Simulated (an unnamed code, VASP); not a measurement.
**H15C19 (amorphous poly(p-phenylene) at 300 K) in two plane-wave programs**

One calculation is typed for both programs; each brings its own data sets. How far apart do they land? Of the first pair: The structure shown is the start of the unnamed-code relaxation below; VASP solves that cell, so the two are compared at the walk's first step.

Program: the unnamed code. Level of theory: plane waves, with VASP 6.6.1 beside it; PBE with D3(BJ). Results are calculated unless marked as measured.

## Step 1: Set-up

The cell holds 136 atoms: 76 C and 60 H. Its edges and angles: a = 11.336 Å, b = 10.222 Å, c = 10.958 Å, α = 90.9°, β = 91.1°, γ = 91.3°. As first built, before any earlier steps moved the atoms or strained the cell (in the runner's words): 2 poly(p-phenylene) chains of 6 units placed at random, at 1.2 g/cm^3; overlaps pushed apart, then 20 ps at 800 K with MMFF94 bonds, angles, torsions, charges and radii (Halgren, J. Comput. Chem. 17, 490 (1996)) in harmonic and 12-6 forms; charges of ions scaled by 0.8. Snapshot after 30 ps at 300 K and fixed volume.

## Step 2: unnamed code: relaxation, PBE with D3(BJ)

The unnamed code runs on its default PAW (the set named soft_2) files.

The two programs are compared at the cell with which this relaxation starts, whose forces are those of its first step.

input.yaml reads:

```yaml
crystal:
  lattice:
    - [11.33455, -0.119, -0.10655]
    - [-0.119, 10.22072, -0.08067]
    - [-0.10655, -0.08067, 10.95677]
  atoms:
    - { symbol: C, position: [0.42116, 0.7841, 0.82252] }
    - { symbol: C, position: [0.3432, 0.89412, 0.84713] }
    - { symbol: C, position: [0.28603, 0.9047, 0.95612] }
    - { symbol: C, position: [0.21299, 0.00579, 0.97946] }
    - { symbol: C, position: [0.19394, 0.10143, 0.89438] }
    - { symbol: C, position: [0.2516, 0.09076, 0.78545] }
    - { symbol: C, position: [0.3244, 0.98931, 0.76243] }
    - { symbol: C, position: [0.10889, 0.20204, 0.9156] }
    - { symbol: C, position: [0.08193, 0.24268, 0.03205] }
    - { symbol: C, position: [0.98838, 0.32039, 0.05273] }
    - { symbol: C, position: [0.91562, 0.35971, 0.95844] }
    - { symbol: C, position: [0.95081, 0.33139, 0.84166] }
    - { symbol: C, position: [0.0453, 0.25479, 0.82074] }
    - { symbol: C, position: [0.8014, 0.4137, 0.98209] }
    - { symbol: C, position: [0.73509, 0.47648, 0.89509] }
    - { symbol: C, position: [0.62184, 0.51146, 0.91701] }
    - { symbol: C, position: [0.57134, 0.48953, 0.02843] }
    - { symbol: C, position: [0.63893, 0.43169, 0.11685] }
    - { symbol: C, position: [0.75002, 0.39242, 0.093] }
    - { symbol: C, position: [0.45181, 0.52591, 0.05491] }
    - { symbol: C, position: [0.4295, 0.60042, 0.15699] }
    - { symbol: C, position: [0.31829, 0.64042, 0.18033] }
    - { symbol: C, position: [0.22393, 0.60613, 0.10446] }
    - { symbol: C, position: [0.24588, 0.5254, 0.00583] }
    - { symbol: C, position: [0.35753, 0.48716, 0.98103] }
    - { symbol: C, position: [0.10889, 0.66129, 0.12303] }
    - { symbol: C, position: [0.02846, 0.66899, 0.02775] }
    - { symbol: C, position: [0.92461, 0.73136, 0.04095] }
    - { symbol: C, position: [0.89762, 0.79355, 0.14872] }
    - { symbol: C, position: [0.97575, 0.7824, 0.24565] }
[... 100 atom lines left out ...]
    - { symbol: H, position: [0.91145, 0.28392, 0.34027] }
    - { symbol: H, position: [0.73957, 0.20984, 0.66945] }
    - { symbol: H, position: [0.62353, 0.40325, 0.64218] }
    - { symbol: H, position: [0.86116, 0.0296, 0.47724] }
    - { symbol: H, position: [0.91159, 0.08885, 0.61764] }
    - { symbol: H, position: [0.9897, 0.12539, 0.4861] }
kpoints:
  mp_grid: { grid: [1, 1, 1] }
hamiltonian:
  xc: pbe
  dispersion: d3bj
scf:
  occupations: { method: fixed }
output:
  forces: true
  eigenvalues: true
  stress: true
relax:
  f_tol: 0.05
  max_steps: 70
```

Run with:

```
> dft run input.yaml --threads 4 --pin off --max-ram 8192MiB --backend cpu --events-out ev --progress --plain --runs-dir out
```

Numbers of over 12 decimals in the logs are rounded to 6 here.

Output:

```text
Warning: output.stress: scf.convergence.dr2_threshold = 1e-7 eV (the SCF's general default) is looser than the 1.08e-8 eV advised for a printed stress (1e-10 eV for each atom of the cell: 136, of which 108 are counted). What an SCF threshold leaves in a stress goes as its square root, and in the free energy as the threshold itself, and one threshold admits the most on a small cell: [figures from the program's tests c [...]
Engine: dft, x86_64-unknown-linux-gnu
Pseudopotentials: kind: paw
Pseudopotential: C, paw, valence charge 4, recommended cutoff 420 eV (normal), C.paw
Pseudopotential: H, paw, valence charge 1, recommended cutoff 420 eV (normal), H.paw
Functional definition: PBE
  parameter kappa = 0.804
  parameter beta = 0.066725
  exchange = pbe_x(kappa = kappa, mu = beta*pi^2/3)
  correlation = pbe_c(beta = beta)
Crystal: 136 atoms, lattice volume = 1268.965 Å³
Basis set: ecut = 420 eV, 24785 PW (Γ), exchange–correlation on 160×144×150 points (8 copies of the dense FFT grid, shifted against one another)
Bands: 318, of which v1, the nominal top of the filled ones, is band 182 counted from 1 (181 counted from 0)
Symmetry: 1 space group operations
Space group: P1 (ITA 1), of the structure as read, at distance tolerance 1.1e-4 Å
k-points: 1
Non-local potential: C, projectors of the file, l = 0: 2, l = 1: 2, l = 2: 1
Non-local potential: H, projectors of the file, l = 0: 2, l = 1: 1
PAW form: soft (Blöchl's): semilocal exchange-correlation on the pseudo side does not see the compensation charge
PAW one-centre angular grid: C, 110 points (default); XC on 64 Gauss nodes
PAW one-centre angular grid: H, 110 points (default); XC on 64 Gauss nodes
Initial density: superposition of atomic densities (neutral atoms: chi_scale 0, normalization atom), corrected by the library's trained network
Initial wavefunctions: pseudopotential atomic-orbital guess
Functional: x = pbe(κ = 0.804, μ = 0.219515), c = pbe(β = 0.066725)
SCF iter   1: F=—  HF=-20033.847891 eV  |F-HF|=—  |Δ(HF+E_count)|=         —  Δρ=3.71e-3  dr2=2.32e-1  ethr=1.77e-3  ⟨swp⟩=5.0  Hψ=1102  notcnv=0  defer=134
preconditioner: auto → Resta (q_TF=auto, 2.216 Å⁻¹)  ε∞=2.6  [insulator: Δε(μ)=2.824 eV  Ē_g=15.594 eV  n_scr=236 (ndim 8)  ℏωp=19.9 eV  f_vac=0.147  ε∞_Penn≈2.6]
SCF iter   2: F=—  HF=-20033.823139 eV  |F-HF|=—  |Δ(HF+E_count)|=   2.48e-2  Δρ=1.80e-3  dr2=4.03e-2  ethr=6.37e-5  ⟨swp⟩=3.0  Hψ=550  notcnv=0  defer=134
SCF iter   3: F=—  HF=-20033.831568 eV  |F-HF|=—  |Δ(HF+E_count)|=   8.43e-3  Δρ=6.53e-4  dr2=6.44e-3  ethr=1.11e-5  ⟨swp⟩=3.0  Hψ=305  notcnv=0  defer=134
SCF iter   4: F=—  HF=-20033.833292 eV  |F-HF|=—  |Δ(HF+E_count)|=   1.72e-3  Δρ=1.88e-4  dr2=7.75e-4  ethr=1.77e-6  ⟨swp⟩=2.0  Hψ=332  notcnv=0  defer=134
SCF iter   5: F=—  HF=-20033.833547 eV  |F-HF|=—  |Δ(HF+E_count)|=   2.55e-4  Δρ=7.65e-5  dr2=1.31e-4  ethr=2.13e-7  ⟨swp⟩=2.0  Hψ=332  notcnv=0  defer=134
SCF iter   6: F=-20033.833574 eV  HF=-20033.833570 eV  |F-HF|=3.55e-6  |Δ(HF+E_count)|=   2.30e-5  Δρ=2.86e-5  dr2=1.33e-5  ethr=1.72e-8  ⟨swp⟩=18.0  Hψ=2485  notcnv=0
SCF 1 converged in 6 iterations: F = -20033.833574 eV  dr2 = 1.33e-5
  greatest PAW one-centre occupation: 0.692 electrons in one spin orbital (limit 2), on the C atom at site 18 (counted from 0), in its partial waves of l = 0
relax step   1: F+E_penalty+E_count = -20033.83357383 eV  Δ(F+E_penalty+E_count) = +0.000e0 eV  max|allowed force component| = 8.101e-1 eV/Å  Δτ_max = 0.0000 Å  (6 SCF iters, dr2 threshold 6.25e-5 eV, accepted)
Initial density: handed on by an earlier stage of this run
Initial wavefunctions: those handed on with the density
iter 1 solved again at ethr=1.68e-3 eV; its pass at ethr=3.10e-3 eV (dr2=6.12e0 eV) is discarded
SCF iter   1: F=—  HF=-20037.451482 eV  |F-HF|=—  |Δ(HF+E_count)|=         —  Δρ=3.03e-2  dr2=6.17e0  ethr=1.68e-3  ⟨swp⟩=1.0  Hψ=1276  notcnv=0  defer=132
[...]
- { symbol: C, position: [0.968135, 0.791050, 0.250070] }
    - { symbol: C, position: [0.070791, 0.719895, 0.239279] }
    - { symbol: C, position: [0.783162, 0.883116, 0.156934] }
    - { symbol: C, position: [0.675776, 0.838869, 0.103344] }
    - { symbol: C, position: [0.575442, 0.914311, 0.109446] }
    - { symbol: C, position: [0.577780, 0.037298, 0.168066] }
    - { symbol: C, position: [0.685041, 0.081481, 0.221184] }
    - { symbol: C, position: [0.785993, 1.006062, 0.215865] }
    - { symbol: C, position: [0.468455, 0.117348, 0.174389] }
    - { symbol: H, position: [0.447573, 0.756078, 0.717950] }
    - { symbol: H, position: [0.390406, 0.674630, 0.848218] }
    - { symbol: H, position: [0.514985, 0.781168, 0.863273] }
    - { symbol: H, position: [0.302168, 0.813063, 0.019689] }
    - { symbol: H, position: [0.173344, -0.00309389, 0.063518] }
    - { symbol: H, position: [0.246954, 0.154897, 0.709921] }
    - { symbol: H, position: [0.371274, 0.967901, 0.665251] }
    - { symbol: H, position: [0.144781, 0.203900, 0.110270] }
    - { symbol: H, position: [0.978961, 0.347930, 0.148531] }
    - { symbol: H, position: [0.909719, 0.369279, 0.761684] }
    - { symbol: H, position: [0.077069, 0.230359, 0.723433] }
    - { symbol: H, position: [0.776887, 0.500403, 0.805202] }
    - { symbol: H, position: [0.571701, 0.559076, 0.845079] }
    - { symbol: H, position: [0.605458, 0.413120, 0.209909] }
    - { symbol: H, position: [0.803881, 0.337643, 0.163553] }
    - { symbol: H, position: [0.500633, 0.629458, 0.223951] }
    - { symbol: H, position: [0.301064, 0.700377, 0.266941] }
    - { symbol: H, position: [0.168535, 0.489144, 0.947281] }
    - { symbol: H, position: [0.369841, 0.419483, 0.904146] }
    - { symbol: H, position: [0.042025, 0.630499, 0.939844] }
    - { symbol: H, position: [0.856917, 0.744958, 0.962504] }
    - { symbol: H, position: [0.947720, 0.836185, 0.337892] }
    - { symbol: H, position: [0.127412, 0.708908, 0.319816] }
    - { symbol: H, position: [0.670668, 0.742678, 0.058909] }
[...]
- { symbol: C, position: [0.576060, 0.174517, 0.884948] }
    - { symbol: C, position: [0.664026, 0.075385, 0.846523] }
    - { symbol: C, position: [0.776928, 0.069839, 0.899793] }
    - { symbol: C, position: [0.859339, 0.981688, 0.857234] }
    - { symbol: C, position: [0.830921, 0.894039, 0.760669] }
    - { symbol: C, position: [0.716799, 0.898477, 0.708622] }
    - { symbol: C, position: [0.635915, 0.987597, 0.750538] }
    - { symbol: C, position: [0.915606, 0.799505, 0.713074] }
    - { symbol: C, position: [0.873900, 0.681753, 0.658207] }
    - { symbol: C, position: [0.950790, 0.591665, 0.610469] }
    - { symbol: C, position: [0.073281, 0.614530, 0.616406] }
    - { symbol: C, position: [0.115708, 0.731402, 0.671575] }
    - { symbol: C, position: [0.038333, 0.822465, 0.718591] }
    - { symbol: C, position: [0.150632, 0.511484, 0.571042] }
    - { symbol: C, position: [0.247803, 0.470520, 0.640634] }
[...]
- { symbol: C, position: [0.457339, 0.679585, 0.486187] }
    - { symbol: C, position: [0.709276, 0.443102, 0.473672] }
    - { symbol: C, position: [0.796657, 0.409801, 0.390472] }
    - { symbol: C, position: [0.863204, 0.298280, 0.405782] }
    - { symbol: C, position: [0.848633, 0.217747, 0.506892] }
    - { symbol: C, position: [0.764193, 0.253422, 0.592394] }
    - { symbol: C, position: [0.694863, 0.362765, 0.575459] }
    - { symbol: C, position: [0.920852, 0.097957, 0.523712] }
[...]
- { symbol: H, position: [0.366452, 0.679131, 0.517160] }
    - { symbol: H, position: [0.811965, 0.472615, 0.312743] }
    - { symbol: H, position: [0.929438, 0.273588, 0.338665] }
    - { symbol: H, position: [0.753255, 0.194614, 0.673596] }
    - { symbol: H, position: [0.631491, 0.389124, 0.644881] }
    - { symbol: H, position: [0.876109, 0.010985, 0.482108] }
    - { symbol: H, position: [0.934540, 0.076699, 0.620595] }
    - { symbol: H, position: [1.007245, 0.109275, 0.481027] }
```

Run time: 36 s. Hardware: 4 threads of Intel Xeon Platinum 8559C (Emerald Rapids), shared host; peak memory 1.5 GiB.

## Step 3: VASP: single point, PBE with D3(BJ), start cell, pair 1

The same cell, functional and mesh now go to VASP, with its own data sets.

Lines of VASP's logs that name or quote its potential files are left out.

INCAR reads:

```
SYSTEM = H15C19
PREC = Accurate
ENCUT = 520
EDIFF = 1E-06
NELM = 120
ISMEAR = 0
SIGMA = 0.01
LREAL = Auto
ALGO = Normal
GGA = PE
IVDW = 12
NBANDS = 277
LORBIT = 11
LWAVE = .FALSE.
LCHARG = .FALSE.
ISIF = 2
LASPH = .TRUE.
GGA_COMPAT = .FALSE.
EFERMI = MIDGAP
```

POSCAR reads:

```
H15C19
1.0
   11.3345500000     -0.1190000000     -0.1065500000
   -0.1190000000     10.2207200000     -0.0806700000
   -0.1065500000     -0.0806700000     10.9567700000
C H
76 60
Direct
    0.4211589444      0.7841003714      0.8225168423
    0.3432039392      0.8941228370      0.8471289686
    0.2860310647      0.9046982687      0.9561174159
    0.2129904296      0.0057881653      0.9794639352
    0.1939439280      0.1014340666      0.8943828712
    0.2516015307      0.0907571177      0.7854531509
    0.3244032982      0.9893147687      0.7624302777
    0.1088883154      0.2020424227      0.9155983755
    0.0819259617      0.2426771273      0.0320537873
    0.9883801589      0.3203855520      0.0527306321
    0.9156187723      0.3597080997      0.9584372797
    0.9508109229      0.3313898600      0.8416569960
    0.0453012805      0.2547863657      0.8207419219
    0.8013967932      0.4136980195      0.9820925188
    0.7350863319      0.4764812981      0.8950868910
    0.6218395485      0.5114585334      0.9170144453
    0.5713401367      0.4895332886      0.0284268942
    0.6389332833      0.4316877265      0.1168503665
    0.7500172046      0.3924238503      0.0929992293
    0.4518074754      0.5259115692      0.0549126588
    0.4294988894      0.6004151093      0.1569895684
    0.3182856130      0.6404170659      0.1803337824
    0.2239312263      0.6061289903      0.1044611047
    0.2458803752      0.5253964596      0.0058303940
    0.3575263289      0.4871560053      0.9810275570
    0.1088885738      0.6612922420      0.1230333869
    0.0284587085      0.6689866800      0.0277544779
    0.9246062245      0.7313605932      0.0409532784
    0.8976163833      0.7935461825      0.1487168569
    0.9757493325      0.7824038231      0.2456456244
[... 100 atom lines left out ...]
    0.9114470682      0.2839243691      0.3402662339
    0.7395706948      0.2098397752      0.6694517666
    0.6235281944      0.4032499543      0.6421844305
    0.8611610681      0.0296043119      0.4772432835
    0.9115917443      0.0888493304      0.6176361807
    0.9897009876      0.1253911635      0.4860983616
```

KPOINTS reads:

```
Automatic mesh
0
Gamma
1 1 1
0 0 0
```

Potentials, in the order of the species: C and H (PBE family, release 64).

Run with:

```
> export OMP_NUM_THREADS=3
> mpirun -np 1 vasp_gam
```

Output:

```text
[banner, memory and clock lines left out]
running    1 mpi-ranks, on    1 nodes
[...]
Offloading initialized ...    1 GPUs detected
[...]
LDA part: xc-table for (Slater+PW92), standard interpolation
 POSCAR, INCAR and KPOINTS ok, starting setup
[...]
entering main loop
       N       E                     dE             d eps       ncg     rms          rms(c)
DAV:   1     0.250806870703E+04    0.25081E+04   -0.19215E+05   562   0.123E+03
DAV:   2    -0.699362985617E+03   -0.32074E+04   -0.30238E+04   708   0.291E+02
DAV:   3    -0.988695135965E+03   -0.28933E+03   -0.28596E+03   700   0.883E+01
DAV:   4    -0.995980503973E+03   -0.72854E+01   -0.72612E+01   684   0.159E+01
[...]
DAV:  15    -0.902955484660E+03    0.34121E-05   -0.45745E-05   668   0.156E-02    0.992E-03
DAV:  16    -0.902955482160E+03    0.24992E-05   -0.11835E-05   644   0.104E-02    0.511E-03
DAV:  17    -0.902955482741E+03   -0.58073E-06   -0.49078E-06   700   0.692E-03
   1 F= -.91398960E+03 E0= -.91398960E+03  d E =0.000000E+00
```

OUTCAR, selected parts (step 3):

```text
  FREE ENERGIE OF THE ION-ELECTRON SYSTEM (eV)
  ---------------------------------------------------
  free  energy   TOTEN  =      -913.9896037950 eV

  energy  without entropy=     -913.9896037950  energy(sigma->0) =     -913.98960379
```

The run ends at a pressure of 9.74 GPa, with forces up to 0.83 eV/Å.

(Part 1 of 2 ends here.)

[Lines on the potential files, build, host, timing and source positions are cut from VASP's logs without a mark.]

[Logs are printed without paths, hosts, clocks, repeated set-up lines and the standing remarks that a program may print on its own settings, such as how far it seeks lower states.]

[Hosts, paths, dates, database ids (printed as entryN), source tags and the programs' standing remarks are cut or masked in the printed files.]

[VASP runs that did not converge can be left out without a line of their own.]

[The MMFF94 radii named for the starting cell were scaled by 0.96; in molecules described by MMFF94, hydrogen bound to N, O or S took a small fixed 12-6 site in their place.]
